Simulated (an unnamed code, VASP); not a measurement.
# RbAsF6 in two plane-wave programs, part 2 of 2

Wanted: the spread between two codes on one cell, functional and k mesh. The cell is taken from a series of runs on this material, whose earlier steps may have relaxed, scaled, displaced or heated it; both programs get it as it stands.

VASP 6.6.1 and the unnamed code.

So far: Set-up; VASP: dielectric response, PBEsol.

### 3. The unnamed code: dielectric response, PBEsol

Level of this step: the unnamed code beside VASP: Kohn-Sham DFT, plane waves, PBEsol (unnamed code).

The unnamed code runs on its default PAW (the set named soft_2) files.

The same cell, functional and mesh now go to the unnamed code, which takes its cutoff from its data sets.

File input.yaml:

```yaml
crystal:
  lattice:
    - [3.7174588025, 2.1462758403, 2.4758804286]
    - [-3.7174588025, 2.1462758403, 2.4758804286]
    - [0.0, -4.2925516806, 2.4758804286]
  atoms:
    - { symbol: Rb, position: [0.5, 0.5, 0.5] }
    - { symbol: As, position: [0.0, 0.0, 0.0] }
    - { symbol: F, position: [0.0774148, 0.71201214, 0.79961164] }
    - { symbol: F, position: [0.79961164, 0.0774148, 0.71201214] }
    - { symbol: F, position: [0.28798786, 0.20038836, 0.9225852] }
    - { symbol: F, position: [0.20038836, 0.9225852, 0.28798786] }
    - { symbol: F, position: [0.9225852, 0.28798786, 0.20038836] }
    - { symbol: F, position: [0.71201214, 0.79961164, 0.0774148] }
kpoints:
  mp_grid: { grid: [4, 4, 4] }
hamiltonian:
  xc: pbesol
scf:
  occupations: { method: fixed }
dielectric: {}
```

On the command line:

```
dft run input.yaml --threads 4 --pin off --max-ram 7372MiB --backend cpu --events-out ev --progress --plain --runs-dir out
```

Numbers of over 12 decimals in the logs are rounded to 6 here.

The program printed:

```text
Engine: dft, aarch64-unknown-linux-gnu
Pseudopotentials: kind: paw
Pseudopotential: Rb, paw, valence charge 9, recommended cutoff 420 eV (normal), Rb.paw
Pseudopotential: As, paw, valence charge 15, recommended cutoff 420 eV (normal), As.paw
Pseudopotential: F, paw, valence charge 7, recommended cutoff 420 eV (normal), F.paw
Functional definition: PBEsol
  exchange = pbesol_x
  correlation = pbesol_c
Crystal: 8 atoms, lattice volume = 118.526 Å³
Basis set: ecut = 420 eV, 2307 PW (Γ), exchange–correlation on 72×72×72 points (8 copies of the dense FFT grid, shifted against one another)
Bands: 41, of which v1, the nominal top of the filled ones, is band 33 counted from 1 (32 counted from 0)
Symmetry: 6 space group operations
k-points: 36 of 64 (irreducible under 1 space group operation, time reversal used)
Non-local potential: Rb, projectors of the file, l = 0: 3, l = 1: 2, l = 2: 2
Non-local potential: As, projectors of the file, l = 0: 2, l = 1: 2, l = 2: 3, l = 3: 1
Non-local potential: F, projectors of the file, l = 0: 2, l = 1: 2, l = 2: 1
PAW form: soft (Blöchl's): semilocal exchange-correlation on the pseudo side does not see the compensation charge
PAW frozen core: Rb, regenerated for the run's functional, and the local potential with it (the file was generated under x = pbe(κ = 0.804, μ = 0.219515), c = pbe(β = 0.066725))
PAW frozen core: As, regenerated for the run's functional, and the local potential with it (the file was generated under x = pbe(κ = 0.804, μ = 0.219515), c = pbe(β = 0.066725))
PAW frozen core: F, regenerated for the run's functional, and the local potential with it (the file was generated under x = pbe(κ = 0.804, μ = 0.219515), c = pbe(β = 0.066725))
PAW one-centre angular grid: Rb, 110 points (default); XC on 64 Gauss nodes
PAW one-centre angular grid: As, 590 points (default); XC on 64 Gauss nodes
PAW one-centre angular grid: F, 110 points (default); XC on 64 Gauss nodes
Initial density: superposition of atomic densities (neutral atoms: chi_scale 0, normalization atom), corrected by the library's trained network
Initial wavefunctions: pseudopotential atomic-orbital guess
Functional: x = pbesol(κ = 0.804, μ = 0.123457), c = pbesol(β = 0.046)
SCF iter   1: F=—  HF=-12835.655100 eV  |F-HF|=—  |Δ(HF+E_count)|=         —  Δρ=1.20e-2  dr2=1.04e-1  ethr=1.77e-3  ⟨swp⟩=4.3  Hψ=5851  notcnv=0  defer=207
preconditioner: auto → Resta (q_TF=auto, 2.475 Å⁻¹)  ε∞=2.9  [insulator: Δε(μ)=5.517 eV  Ē_g=18.297 eV  n_scr=24 (ndim 8)  ℏωp=25.5 eV  f_vac=0.182  ε∞_Penn≈2.9]
SCF iter   2: F=—  HF=-12835.623585 eV  |F-HF|=—  |Δ(HF+E_count)|=   3.15e-2  Δρ=1.48e-3  dr2=7.83e-4  ethr=1.57e-4  ⟨swp⟩=2.1  Hψ=2644  notcnv=0  defer=216
SCF iter   3: F=—  HF=-12835.623628 eV  |F-HF|=—  |Δ(HF+E_count)|=   4.25e-5  Δρ=6.19e-4  dr2=2.49e-4  ethr=1.19e-6  ⟨swp⟩=2.0  Hψ=2658  notcnv=0  defer=216
SCF iter   4: F=—  HF=-12835.623772 eV  |F-HF|=—  |Δ(HF+E_count)|=   1.44e-4  Δρ=2.18e-4  dr2=3.61e-5  ethr=3.77e-7  ⟨swp⟩=1.3  Hψ=1517  notcnv=0  defer=199
SCF iter   5: F=—  HF=-12835.623799 eV  |F-HF|=—  |Δ(HF+E_count)|=   2.75e-5  Δρ=3.73e-5  dr2=1.69e-6  ethr=5.47e-8  ⟨swp⟩=2.6  Hψ=2344  notcnv=0  defer=101
SCF iter   6: F=—  HF=-12835.623802 eV  |F-HF|=—  |Δ(HF+E_count)|=   2.86e-6  Δρ=5.48e-6  dr2=3.33e-8  ethr=2.56e-9  ⟨swp⟩=2.0  Hψ=2212  notcnv=0  defer=87
SCF iter   7: F=—  HF=-12835.623802 eV  |F-HF|=—  |Δ(HF+E_count)|=   5.64e-8  Δρ=9.68e-7  dr2=1.06e-9  ethr=5.04e-11  ⟨swp⟩=2.0  Hψ=2586  notcnv=0  defer=87
SCF iter   8: F=-12835.623802 eV  HF=-12835.623802 eV  |F-HF|=5.09e-11  |Δ(HF+E_count)|=   1.97e-9  Δρ=1.28e-7  dr2=1.51e-11  ethr=1.00e-12  ⟨swp⟩=10.7  Hψ=6308  notcnv=0
SCF 1 converged in 8 iterations: F = -12835.623802 eV  dr2 = 1.51e-11
  greatest PAW one-centre occupation: 1.000 electrons in one spin orbital (limit 2), on the As atom at site 1 (counted from 0), in its partial waves of l = 2
NSCF: frozen V_eff on 2 k-points
DFPT response loops at Γ: preconditioner auto → none (the input reference at scf.mixing.eps_inf says where Resta's filter doesn't serve); β = 0.50; Broyden in place of MSR1
SCF converged after 8 iterations
Free energy (F): -12835.623802 eV
Harris-Foulkes:  -12835.623802 eV  (|F-HF|=5.09e-11)
Internal energy: -12835.623802 eV  (E = F + TS)
E sigma→0 (E₀):  -12835.623802 eV
Fermi energy:    0.774593 eV
--- Per-component energies (eV) ---
  E_band       = -699.558973
  E_kinetic    = 1534.185979
  E_local      = -7506.972141  (includes V_loc(G=0)·N_el)
  E_nonlocal   = -42.083180
  E_hartree    = 3177.081904
  E_xc         = -676.715943
  E_vxc        = -820.518376  (∫ρ·V_xc dr)
  E_paw        = -5534.280318  (= ΣΔE_a)
  E_vpaw       = -218.347091  (= ΣTr[D̂ρ^β])
  E_aug_tail   = 0.012115  (compensation charges beyond the density's cutoff)
  E_ewald      = -3788.196974
  E_core_change = 1.344755  (= ΣΔE_core)
  E_smearing   = -0.000000  (= −TS)
  E_closure    = -0.000000  (closes the sum)
  Σ components = -12835.623802   (vs F -12835.623802, Δ=0.00e0)
--- Band table (eV; the first three rows and the last of 36) ---
  k-point 0: bands = [... 29 lower, 0.2330, 0.4319, 0.4319, 0.7746, 6.3961, 10.8707, 12.4562, 12.4562, ... 4 higher]
  k-point 1: bands = [... 29 lower, 0.2203, 0.4769, 0.5531, 0.7535, 6.7701, 10.8413, 11.8709, 12.2842, ... 4 higher]
  k-point 2: bands = [... 29 lower, 0.2110, 0.5035, 0.6436, 0.7317, 7.1614, 10.6889, 11.5202, 12.3974, ... 4 higher]
  k-point 35: bands = [... 29 lower, 0.1482, 0.5084, 0.6643, 0.6643, 7.3078, 11.8140, 12.0617, 12.0617, ... 4 higher]
--- Dielectric response (ions clamped): 2 representative field directions + reference, on 36 of 64 k-points (Σ response iterations 18) ---
  k mesh reduced under 1 symmetry operation, with k and −k counted as one. Each operation leaves every solved perturbation unchanged. A smaller set is not considered because the run solves the response to a homogeneous field
  ε∞ (high-frequency dielectric tensor):
        2.050753     0.000000     0.000000
       -0.000000     2.050753    -0.000000
        0.000000     0.000000     2.086546
  Born effective charges Z* (e; rows j = field, columns β = displacement):
    site 0:
         1.28754    0.02720    0.00000
        -0.02720    1.28754   -0.00000
         0.00000   -0.00000    1.31870
    site 1:
         3.74916   -0.06373    0.00000
         0.06373    3.74916    0.00000
         0.00000   -0.00000    3.95567
    site 2:
        -1.03531   -0.15596    0.28249
        -0.16814   -0.64359    0.08875
         0.28064    0.09472   -0.87906
    site 3:
        -0.88186    0.25673   -0.21810
         0.24456   -0.79704    0.20027
        -0.22235    0.19568   -0.87906
    site 4:
        -0.60118   -0.08251   -0.06439
        -0.09469   -1.07772   -0.28902
        -0.05829   -0.29041   -0.87906
    site 5:
        -0.88186    0.25673   -0.21810
         0.24456   -0.79704    0.20027
        -0.22235    0.19568   -0.87906
    site 6:
        -1.03531   -0.15596    0.28249
        -0.16814   -0.64359    0.08875
         0.28064    0.09472   -0.87906
    site 7:
        -0.60118   -0.08251   -0.06439
        -0.09469   -1.07772   -0.28902
        -0.05829   -0.29041   -0.87906
  Z* charge neutrality: 1.318e-5 e pre-enforcement
  k-mesh period / interband length: 19.8 Å / 0.91 Å = 21.67 at k = (0.0000, 0.0000, 0.0000), direct gap 5.622 eV — 14 or more, which is no proof of convergence
```

Run time: 30 s. Hardware: 4 threads of Arm Neoverse V1, shared host; peak memory 0.9 GiB.

Reading the cycles: dr2 is the Hartree energy of the density residual (eV), the measure of convergence; HF is the Harris–Foulkes estimate of the energy, which meets the free energy F at convergence.

### 4. Differences

Known differences besides the potentials themselves: fixed occupations in the unnamed code, narrow Gaussian smearing in VASP; the data sets hold 66 valence electrons in the unnamed code (on its default PAW (the set named soft_2) files) and 56 in VASP; the cutoff is 420 eV in the unnamed code and 520 eV in VASP; the unnamed code makes its cores anew for this functional, VASP keeps those of its PBE data sets. Total energies have different zeros and are not compared.

The two programs side by side:

| quantity | unnamed code | VASP | difference |
| --- | --- | --- | --- |
| ε∞ xx | 2.05 | 2.04 | +0.55 % |
| ε∞ yy | 2.05 | 2.04 | +0.55 % |
| ε∞ zz | 2.09 | 2.07 | +0.58 % |

### 5. Results

```yaml
difference_in_eps_infinity_zz_dielectric_response_pbesol: 0.58 %
```

**Reading.** The difference in ε∞ zz is 0.58 % (dielectric response, PBEsol), within the 5 % picked in this series as the mark of a large difference. The data sets hold unlike numbers of valence electrons (66 in the unnamed code and 56 in VASP), so part of the differences may come from the potentials. Such differences can come from data sets, numerical settings and the points named under the comparisons, not from the functional's error against experiment.

[Lines on the potential files, build, host, timing and source positions are cut from VASP's logs without a mark.]

[Logs are printed without paths, hosts, clocks, repeated set-up lines and the standing remarks that a program may print on its own settings, such as how far it seeks lower states.]

[Hosts, paths, dates, database ids (printed as entryN), source tags and the programs' standing remarks are cut or masked in the printed files.]

[VASP runs that did not converge can be left out without a line of their own.]
